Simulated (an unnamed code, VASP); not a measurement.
## CuO: VASP beside the unnamed code

Wanted: the spread between two codes on one cell, functional and k mesh.

Calculated with the unnamed code; plane waves, with VASP 6.6.1 beside it; relaxation of cell and atoms at LDA.

## (1) The starting structure

It takes space group C2/c (No. 15, monoclinic). Conventional cell: a = 4.649 Å, b = 3.438 Å, c = 5.187 Å, α = 90.00°, β = 98.64°, γ = 90.00°. Cu has 4 O at 1.95 to 1.97 Å nearest. Nearest to O lie 4 Cu at 1.95 to 1.97 Å. Farther neighbours and most contacts between anions are not listed.

Coordinates:

```cif
data_structure
_symmetry_space_group_name_H-M 'C2/c'
_symmetry_Int_Tables_number 15
_cell_length_a 4.6490
_cell_length_b 3.4382
_cell_length_c 5.1870
_cell_angle_alpha 90.000
_cell_angle_beta 98.640
_cell_angle_gamma 90.000
_cell_volume 81.97
loop_
_atom_site_label
_atom_site_type_symbol
_atom_site_symmetry_multiplicity
_atom_site_Wyckoff_symbol
_atom_site_fract_x
_atom_site_fract_y
_atom_site_fract_z
_atom_site_occupancy
Cu1 Cu 4 c 0.25000 0.25000 0.00000 1
O1 O 4 e 0.50000 0.91700 0.25000 1
```

## (2) VASP: relaxation of cell and atoms, LDA

The relaxed volume is the usual yardstick between codes: its relative difference is about their pressure difference at one cell divided by the bulk modulus.

Lines of VASP's logs that name or quote its potential files are left out.

The input, INCAR:

```
SYSTEM = CuO
PREC = Accurate
ENCUT = 560
EDIFF = 1E-06
NELM = 100
ISMEAR = -1
SIGMA = 0.05
LREAL = .FALSE.
ALGO = Normal
GGA = CA
NBANDS = 23
LORBIT = 11
LWAVE = .FALSE.
LCHARG = .FALSE.
KPAR = 2
IBRION = 2
NSW = 60
ISIF = 3
EDIFFG = -0.01
```

The input, POSCAR:

```
CuO
1.0
    2.3245000000     -1.7191000000      0.0000000000
    2.3245000000      1.7191000000      0.0000000000
   -0.7792201308      0.0000000000      5.1281366000
Cu O
2 2
Direct
    0.0000000000      0.5000000000      0.0000000000
    0.5000000000      0.0000000000      0.5000000000
    0.5830000000      0.4170000000      0.2500000000
    0.4170000000      0.5830000000      0.7500000000
```

The input, KPOINTS:

```
Automatic mesh
0
Gamma
8 8 5
0 0 0
```

PAW data sets: Cu and O (PBE family, release 64).

On the command line:

```
$ mpirun -np 2 vasp_std
```

Numbers of over 12 decimals in the logs are rounded to 6 here.

Output:

```text
[banner, memory and clock lines left out]
running    2 mpi-ranks, on    1 nodes
 distrk:  each k-point on    1 cores,    2 groups
 distr:  one band on    1 cores,    1 groups

 POSCAR found type information on POSCAR CuO
 POSCAR found :  2 types and       4 ions
|                                                                             |
|               ----> ADVICE to this user running VASP <----                  |
|                                                                             |
|     You enforced a specific xc type in the INCAR file but a different       |
|     [... a line on the potential file left out ...]
|     I HOPE YOU KNOW WHAT YOU ARE DOING!                                     |
|                                                                             |

 LDA part: xc-table for (Slater(with rela. corr.)+CA(PZ))
 , standard interpolation
 POSCAR, INCAR and KPOINTS ok, starting setup
 FFT: planning ... GRIDC
 FFT: planning ... GRID_SOFT
 FFT: planning ... GRID
 WAVECAR not read
 entering main loop
       N       E                     dE             d eps       ncg     rms          rms(c)
DAV:   1     0.299784797695E+03    0.29978E+03   -0.17370E+04  4477   0.247E+03
DAV:   2     0.110425668609E+02   -0.28874E+03   -0.27029E+03  4383   0.425E+02
DAV:   3    -0.280355404246E+02   -0.39078E+02   -0.36976E+02  5774   0.174E+02
DAV:   4    -0.293282556608E+02   -0.12927E+01   -0.12875E+01  5083   0.337E+01
DAV:   5    -0.293521602904E+02   -0.23905E-01   -0.23899E-01  5778   0.396E+00    0.176E+01
DAV:   6    -0.271460260605E+02    0.22061E+01   -0.47415E+01  6205   0.176E+02    0.139E+01
DAV:   7    -0.231292594114E+02    0.40168E+01   -0.11647E+01  5086   0.128E+02    0.264E+00
DAV:   8    -0.232715591760E+02   -0.14230E+00   -0.20519E+00  4523   0.103E+01    0.170E+00
DAV:   9    -0.232201295633E+02    0.51430E-01   -0.80579E-02  6754   0.664E+00    0.463E-01
DAV:  10    -0.232168820328E+02    0.32475E-02   -0.15079E-02  5769   0.159E+00    0.393E-01
DAV:  11    -0.232149256482E+02    0.19564E-02   -0.69693E-03  6562   0.769E-01    0.839E-02
DAV:  12    -0.232149492416E+02   -0.23593E-04   -0.46461E-04  6019   0.303E-01    0.622E-02
DAV:  13    -0.232149008914E+02    0.48350E-04   -0.15099E-04  6859   0.138E-01    0.427E-03
DAV:  14    -0.232149013900E+02   -0.49855E-06   -0.98042E-06  4558   0.333E-02
   1 F= -.23214901E+02 E0= -.23205769E+02  d E =-.232149E+02
[... from here on, the cycles between the ionic steps are left out ...]
   2 F= -.23259473E+02 E0= -.23250816E+02  d E =-.445717E-01
  31 F= -.23417995E+02 E0= -.23408879E+02  d E =-.201673E-03
  32 F= -.23417943E+02 E0= -.23408830E+02  d E =-.149292E-03
  33 F= -.23417990E+02 E0= -.23408876E+02  d E =-.196210E-03
  34 F= -.23417993E+02 E0= -.23408879E+02  d E =-.199855E-03
  35 F= -.23417994E+02 E0= -.23408880E+02  d E =-.200701E-03
  36 F= -.23417995E+02 E0= -.23408881E+02  d E =-.201310E-03
  37 F= -.23418093E+02 E0= -.23408999E+02  d E =-.986128E-04
  38 F= -.23418126E+02 E0= -.23409051E+02  d E =-.131462E-03
  39 F= -.23418225E+02 E0= -.23409163E+02  d E =-.984595E-04
  40 F= -.23418304E+02 E0= -.23409276E+02  d E =-.178294E-03
  41 F= -.23418369E+02 E0= -.23409346E+02  d E =-.649453E-04
 ZBRENT: can't locate minimum, use default step
 trial-energy change:   -0.000065  1 .order   -0.000061   -0.000066   -0.000057
 step:   1.7296(harm=  2.9749)  dis= 0.00250  next Energy=   -23.418533 (dE=-0.228E-03)
 bond charge predicted
       N       E                     dE             d eps       ncg     rms          rms(c)
DAV:   1    -0.234210751957E+02   -0.27057E-02   -0.15138E-01  6130   0.407E+00    0.413E-01
DAV:   2    -0.234192843191E+02    0.17909E-02   -0.73046E-03  5880   0.234E+00    0.212E-01
DAV:   3    -0.234187561438E+02    0.52818E-03   -0.16131E-03  6118   0.150E+00    0.143E-01
DAV:   4    -0.234184410933E+02    0.31505E-03   -0.42082E-04  6402   0.723E-01    0.298E-02
DAV:   5    -0.234184337574E+02    0.73360E-05   -0.11456E-04  6239   0.106E-01    0.880E-03
DAV:   6    -0.234184329606E+02    0.79676E-06   -0.22823E-06  4060   0.368E-02
  42 F= -.23418433E+02 E0= -.23409421E+02  d E =-.128489E-03
 curvature:  -5.27 expect dE=-0.256E-03 dE for cont linesearch -0.427E-06
 trial: gam= 0.13243 g(F)=  0.555E-06 g(S)=  0.479E-04 ort =-0.761E-05 (trialstep = 0.692E+00)
 search vector abs. value=  0.590E-04
 reached required accuracy - stopping structural energy minimisation
```

OUTCAR, selected parts (step 2):

```text
ion  position               nearest neighbor table
   1  0.000  0.500  0.000-   3 1.95   4 1.95   3 1.97   4 1.97
   2  0.500  0.000  0.500-   3 1.95   4 1.95   4 1.97   3 1.97
   3  0.583  0.417  0.250-   1 1.95   2 1.95   2 1.97   1 1.97
   4  0.417  0.583  0.750-   1 1.95   2 1.95   1 1.97   2 1.97

  LATTYP: Found a base centered monoclinic cell.
 ALAT       =     4.6490000000
 B/A-ratio  =     0.7395568940
 C/A-ratio  =     1.1157238116
 COS(beta)  =    -0.1502255891

 Subroutine GETGRP returns: Found  4 space group operations
 (whereof  2 operations were pure point group operations)

The static configuration has the point symmetry S_2 .
 The point group associated with its full space group is C_2h.

 Found     93 irreducible k-points:

   k-points           NKPTS =     93   k-points in BZ     NKDIM =     93   number of bands    NBANDS=     23

   dimension x,y,z NGX =    24 NGY =   24 NGZ =   40
   dimension x,y,z NGXF=    48 NGYF=   48 NGZF=   80

   ENCUT  =  560.0 eV  41.16 Ry    6.42 a.u.   5.58  5.58 10.01*2*pi/ulx,y,z

   NELECT =      34.0000    total number of electrons

 k-points in reciprocal lattice and weights: Automatic mesh
   0.00000000  0.00000000  0.00000000       0.003
   0.12500000  0.00000000  0.00000000       0.013
   0.25000000  0.00000000  0.00000000       0.013
   0.37500000  0.00000000 -0.00000000       0.013
   0.50000000  0.00000000  0.00000000       0.006
   0.12500000  0.12500000 -0.00000000       0.006
   0.25000000  0.12500000 -0.00000000       0.013
   0.37500000  0.12500000 -0.00000000       0.013
   0.50000000  0.12500000 -0.00000000       0.013
[...]
-0.12500000 -0.25000000  0.40000000       0.013
  -0.12500000 -0.12500000  0.40000000       0.006

 average (electrostatic) potential at core
       1 -65.5841       2 -65.5841       3 -70.5167       4 -70.5167

 E-fermi :   5.3697

 k-point     1 :       0.0000    0.0000    0.0000
  band No.  band energies     occupation
    ...
     12       2.7225      2.00000
     13       2.7737      2.00000
     14       2.7895      2.00000
     15       2.8756      2.00000
     16       3.2970      2.00000
     17       6.0173      0.00000
     18       6.1743      0.00000
     19       7.0264      0.00000
     20      11.5328      0.00000
     21      12.9251      0.00000
    ...

 k-point     2 :       0.1250    0.0000    0.0000
  band No.  band energies     occupation
    ...
     12       2.7437      2.00000
     13       2.7699      2.00000
     14       2.9853      2.00000
     15       3.0275      2.00000
     16       3.3451      2.00000
     17       5.8178      0.00026
     18       6.0840      0.00000
     19       7.5279      0.00000
     20      12.1195      0.00000
     21      12.4344      0.00000
    ...

 k-point     3 :       0.2500    0.0000    0.0000
  band No.  band energies     occupation
    ...
     12       2.6696      2.00000
     13       2.7431      2.00000
     14       3.2405      2.00000
     15       3.3275      2.00000
     16       3.4087      2.00000
     17       5.5372      0.06777
     18       5.9849      0.00001
     19       8.5972      0.00000
     20      11.1752      0.00000
     21      13.4895      0.00000
    ...

  Total       -0.0227543     -0.0236582      0.0234215      0.0000000      0.0000000      0.0342464
  in kB       -0.8848883     -0.9200399      0.9108340      0.0000000      0.0000000      1.3318025
  external PRESSURE =      -0.2980314 kB  Pullay stress =       0.0000000 kB

  energy-cutoff  :      560.00
  volume of cell :       41.20
      direct lattice vectors                 reciprocal lattice vectors
     2.076118321 -1.956227296  0.131757118     0.239630280 -0.255594021  0.018968124
     2.076118321  1.956227296  0.131757118     0.239630280  0.255594021  0.018968124
    -0.399475953  0.000000000  5.046705466    -0.012512319  0.000000000  0.197158649

 POSITION                                       TOTAL-FORCE (eV/Angst)
 -----------------------------------------------------------------------------------
      1.03806      0.97811      0.06588        -0.000000     -0.000000     -0.000000
      0.83832     -0.97811      2.58923        -0.000000     -0.000000     -0.000000
      1.97625     -0.01804      1.39343         0.000000     -0.002399      0.000000
      1.77651      0.01804      3.91679        -0.000000      0.002399     -0.000000
 -----------------------------------------------------------------------------------
    total drift:                                0.000000     -0.000000     -0.000000

  FREE ENERGIE OF THE ION-ELECTRON SYSTEM (eV)
  ---------------------------------------------------
  free  energy   TOTEN  =       -23.4184329606 eV

  energy  without entropy=      -23.4004092931  energy(sigma->0) =      -23.40942113

 reached required accuracy - stopping structural energy minimisation

 total charge
# of ion       s       p       d       tot
------------------------------------------
    1        0.427   0.456   9.147  10.030
    2        0.427   0.456   9.147  10.030
    3        1.565   3.389   0.000   4.954
    4        1.565   3.389   0.000   4.954
--------------------------------------------------
tot          3.984   7.690  18.294  29.969

[... 3 further parts left out ...]
```

This run has no spin polarisation, although Cu can carry a moment. The k-mesh is coarse for a metal. The PAW data sets were made with PBE, though LDA sets exist; this is a small mismatch. Oxides and halides of Cu are often magnetic insulators, and a metal at this level, without U or exact exchange, may be an artefact. The run keeps the 4 symmetry operations of its start, so it cannot find a distortion of lower symmetry.

[end of part 1 of 2]

[Lines on the potential files, build, host, timing and source positions are cut from VASP's logs without a mark.]

[Logs are printed without paths, hosts, clocks, repeated set-up lines and the standing remarks that a program may print on its own settings, such as how far it seeks lower states.]

[Hosts, paths, dates, database ids (printed as entryN), source tags and the programs' standing remarks are cut or masked in the printed files.]
